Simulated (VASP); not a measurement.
# MnSe (I-4m2) in VASP: single point with PBEsol

Aim: the single point of MnSe with PBEsol.

Program: VASP 6.6.1. These are calculated values, not measurements. Logs are shortened: lines on timing, memory, paths and dates and some standing lists are left out, and cuts for length are marked.

### Step 1. The cell of the first run

The structure is tetragonal, space group I-4m2 (No. 119). The conventional cell has a = 4.115 Å, b = 4.115 Å, c = 6.111 Å, α = 90.00°, β = 90.00°, γ = 90.00°. Mn (site symmetry -4m2) has 4 Se at 2.56 Å within 3.4 Å. Within 3.4 Å of Se (site symmetry -4m2) lie 4 Mn at 2.56 Å.

### Step 2. Single point, PBEsol, collinear spin, ferromagnetic start (strain +0.000 along x and y, +0.050 along z)

Input file INCAR:

```
SYSTEM = MnSe
ALGO     = Normal         ! electronic algorithm
EDIFF    = 1E-6           ! SCF threshold, eV
ENCUT    = 520            ! plane-wave cutoff, eV
GGA      = PS             ! functional
ISIF     = 2              ! what is computed and relaxed
ISMEAR   = 0              ! smearing method
ISPIN    = 2              ! spin polarisation
LASPH    = .TRUE.         ! aspherical terms in the spheres
LCHARG   = .FALSE.        ! write CHGCAR
LMAXMIX  = 4              ! l up to which the mixer works
LORBIT   = 11             ! projections on sites
LREAL    = .FALSE.        ! projectors in reciprocal space
LWAVE    = .FALSE.        ! write WAVECAR
MAGMOM   = 4.58 0         ! initial moments
NBANDS   = 20             ! bands
NELM     = 150            ! most SCF steps
PREC     = Accurate       ! precision mode
SIGMA    = 0.15           ! smearing width, eV
```

Input file KPOINTS:

```
k-points
0
G
  14 14 14
  0 0 0
```

Input file POSCAR:

```
MnSe
1.0
    0.0000000000      2.9100000000      3.0555000000
    2.9100000000      0.0000000000      3.0555000000
    2.9100000000      2.9100000000      0.0000000000
Mn Se
1 1
Direct
    0.0000000000      0.0000000000      0.0000000000
    0.7500000000      0.7500000000      0.7500000000
```

Potentials or basis: VASP PAW PBE potentials, release 64 (Mn_pv, Se).

On the command line:

```sh
$ cat potpaw_PBE.64/Mn_pv/POTCAR potpaw_PBE.64/Se/POTCAR > POTCAR
$ mpirun -np 1 vasp_std > vasp.out
```

OUTCAR:

```text
SYSTEM = MnSe
   EDIFF = 1E-6
   ENCUT = 520
   GGA = PS
   ISIF = 2
   ISMEAR = 0
   ISPIN = 2
   LASPH = .TRUE.
   LORBIT = 11
   LREAL = .FALSE.
   NELM = 150
   PREC = Accurate

 ion  position               nearest neighbor table
   1  0.000  0.000  0.000-   2 2.56   2 2.56   2 2.56   2 2.56
   2  0.750  0.750  0.750-   1 2.56   1 2.56   1 2.56   1 2.56

  LATTYP: Found a body centered tetragonal cell.
 ALAT       =     4.1153614665
 C/A-ratio  =     1.4849242405

  Lattice vectors:

 A1 = (  -2.9100000000,   0.0000000000,   3.0555000000)
 A2 = (   2.9100000000,   0.0000000000,   3.0555000000)
 A3 = (   0.0000000000,   2.9100000000,  -3.0555000000)

Analysis of symmetry for initial positions (statically):
=====================================================================
 Subroutine PRICEL returns:
 Original cell was already a primitive cell.

 Routine SETGRP: Setting up the symmetry group for a
 body centered tetragonal supercell.

 Subroutine GETGRP returns: Found  8 space group operations
 (whereof  8 operations were pure point group operations)
 out of a pool of 16 trial point group operations.

The static configuration has the point symmetry D_2d.

Analysis of symmetry for dynamics (positions and initial velocities):
=====================================================================
 Subroutine PRICEL returns:
 Original cell was already a primitive cell.

 Routine SETGRP: Setting up the symmetry group for a
 body centered tetragonal supercell.

 Subroutine GETGRP returns: Found  8 space group operations
 (whereof  8 operations were pure point group operations)
 out of a pool of 16 trial point group operations.

The dynamic configuration has the point symmetry D_2d.

Analysis of structural, dynamic, and magnetic symmetry:
=====================================================================
 Subroutine PRICEL returns:
 Original cell was already a primitive cell.

 Routine SETGRP: Setting up the symmetry group for a
 body centered tetragonal supercell.

 Subroutine GETGRP returns: Found  8 space group operations
 (whereof  8 operations were pure point group operations)
 out of a pool of 16 trial point group operations.

The overall configuration has the point symmetry D_2d.

 Subroutine INISYM returns: Found  8 space group operations
 (whereof  8 operations are pure point group operations),
 and found     1 'primitive' translations

[... 115 lines left out ...]
  volume/ion in A,a.u.               =      25.87       174.61
  Fermi-wavevector in a.u.,A,eV,Ry     =   1.172267  2.215264 18.697267  1.374210
  Thomas-Fermi vector in A             =   2.308698
   LORBIT       =     11    0 simple, 1 ext, 2 COOP (PROOUT), +10 PAW based schemes
   GGA     = PS    functional components
   LHFCALC =     F    Hartree Fock is set to
   AEXX    =    0.0000 exact exchange contribution
   IVDW    =     0    specifies the selected vdW correction
   LEPSILON=     F    determine dielectric tensor
   LRPA    =     F    only Hartree local field effects (RPA)
 spin polarized calculation
 Gauss-broadening in eV      SIGMA  =   0.15
  energy-cutoff  :      520.00
  volume of cell :       51.75
 maximum number of plane-waves:      1428
   NGX = 15   NGY = 15   NGZ = 15

 number of electron      18.9999997 magnetization       4.9534863

 Free energy of the ion-electron system (eV)
  ---------------------------------------------------
  ext. energy  EPLUGINS =         0.00000000
  ---------------------------------------------------
  free energy    TOTEN  =       -13.86191164 eV

  energy without entropy =      -13.85594040  energy(sigma->0) =      -13.85892602

 E-fermi :   3.2993     XC(G=0):  -9.1001

 val. band max:        3.2485109152   @ k =  -0.1429  -0.0000   0.0714
 cond. band min:       3.3209583111   @ k =   0.1429   0.0000   0.0000
 fundamental gap:      0.0724473959
 Fermi energy:         3.2993127009

 spin component 1

 k-point     1 :       0.0000    0.0000    0.0000
  band No.  band energies     occupation
      1     -47.4412      1.00000
      2     -47.4412      1.00000
      3     -47.4217      1.00000
      4     -10.4245      1.00000
      5      -1.2894      1.00000
      6      -1.2262      1.00000
[... 541 lines left out ...]
     19      14.3688      0.00000
     20      16.6639      0.00000

 [... further k-points ...]

 spin component 2

 k-point     1 :       0.0000    0.0000    0.0000
  band No.  band energies     occupation
      1     -42.8783      1.00000
      2     -42.8783      1.00000
      3     -42.8658      1.00000
      4     -10.1721      1.00000
      5       0.4392      1.00000
      6       0.5344      1.00000
[... 541 lines left out ...]
     19      15.2532      0.00000
     20      17.7304      0.00000

 [... further k-points ...]

------------------------ aborting loop because EDIFF is reached ----------------------------------------

  FORCE on cell =-STRESS in cart. coord.  units (eV):
  Direction    XX          YY          ZZ          XY          YZ          ZX
  --------------------------------------------------------------------------------------
  -------------------------------------------------------------------------------------
  Total       -0.6155239     -0.6155239     -0.9125468      0.0000000      0.0000000      0.0000000
  in kB      -19.0571175    -19.0571175    -28.2531881      0.0000000      0.0000000      0.0000000
  external PRESSURE =     -22.1224744 kB  Pullay stress =       0.0000000 kB

 VOLUME and BASIS-vectors are now :
 -----------------------------------------------------------------------------
  energy-cutoff  :      520.00
  volume of cell :       51.75
      direct lattice vectors                 reciprocal lattice vectors
     0.000000000  2.910000000  3.055500000    -0.171821306  0.171821306  0.163639339
     2.910000000  0.000000000  3.055500000     0.171821306 -0.171821306  0.163639339
     2.910000000  2.910000000  0.000000000     0.171821306  0.171821306 -0.163639339

 POSITION                                       TOTAL-FORCE (eV/Angst)
 -----------------------------------------------------------------------------------
      0.00000      0.00000      0.00000        -0.000000      0.000000      0.000000
      4.36500      4.36500      4.58325         0.000000     -0.000000     -0.000000
 -----------------------------------------------------------------------------------
    total drift:                               -0.000000     -0.000000      0.000001

  FREE ENERGIE OF THE ION-ELECTRON SYSTEM (eV)
  ---------------------------------------------------
  free  energy   TOTEN  =       -13.8619116376 eV

  energy  without entropy=      -13.8559404039  energy(sigma->0) =      -13.85892602

 total charge

# of ion       s       p       d       tot
------------------------------------------
    1        0.262   6.191   4.887  11.340
    2        1.435   2.425   0.026   3.886
--------------------------------------------------
tot          1.697   8.616   4.914  15.226

 magnetization (x)

# of ion       s       p       d       tot
------------------------------------------
    1        0.054   0.062   4.239   4.355
    2        0.011   0.056   0.018   0.085
--------------------------------------------------
tot          0.064   0.118   4.257   4.440
```

Wall time 6.8 min (1 thread of Intel Xeon 8259CL, shared host); peak memory 0.5 GiB.

Results:

```
Free energy                                           : -13.8619 eV
Pressure                                              : -2.2 GPa
Net moment                                            : 4.95 μB per cell
Site moments                                          : Mn +4.36; Se +0.09 μB
Valence electrons inside the program's atomic spheres : Mn 11.34; Se 3.89
```

Levels at points of the mesh, in eV from the Fermi level:
Spin up:
```tsv
k point	band 10	band 11	band 12	band 13	band 14	band 15
(0.00, 0.00, 0.00)	0.06	0.21	0.21	0.38	5.30	5.31
(0.50, 0.00, 0.00)	-3.05	-0.89	-0.73	2.24	5.61	5.96
(0.50, 0.50, 0.00)	-2.96	-2.11	-2.11	2.42	3.96	8.45
(0.50, 0.00, 0.50)	-2.83	-2.30	-2.13	2.23	3.56	8.97
```
Spin down:
| k point | band 4 | band 5 | band 6 | band 7 | band 8 | band 9 | band 10 | band 11 |
| --- | --- | --- | --- | --- | --- | --- | --- | --- |
| (0.00, 0.00, 0.00) | -13.47 | -2.86 | -2.76 | -2.76 | 0.68 | 0.80 | 1.41 | 2.71 |
| (0.50, 0.00, 0.00) | -12.96 | -4.75 | -2.87 | -2.65 | 0.76 | 0.83 | 0.87 | 1.83 |
| (0.50, 0.50, 0.00) | -12.83 | -4.76 | -2.78 | -2.78 | 0.03 | 0.69 | 1.06 | 1.13 |
| (0.50, 0.00, 0.50) | -12.77 | -4.60 | -3.02 | -2.98 | 0.11 | 0.72 | 1.07 | 1.14 |

Caveat: the cell differs from its parent crystal (strain +0.000 along x and y, +0.050 along z); the PAW data sets were made with another functional, which shifts forces and pressure a little; a cell with one magnetic atom can't hold antiferromagnetic order, which such compounds often take; semilocal functionals often make such compounds metallic where correlation or magnetic order opens a gap, which also shifts bond lengths.
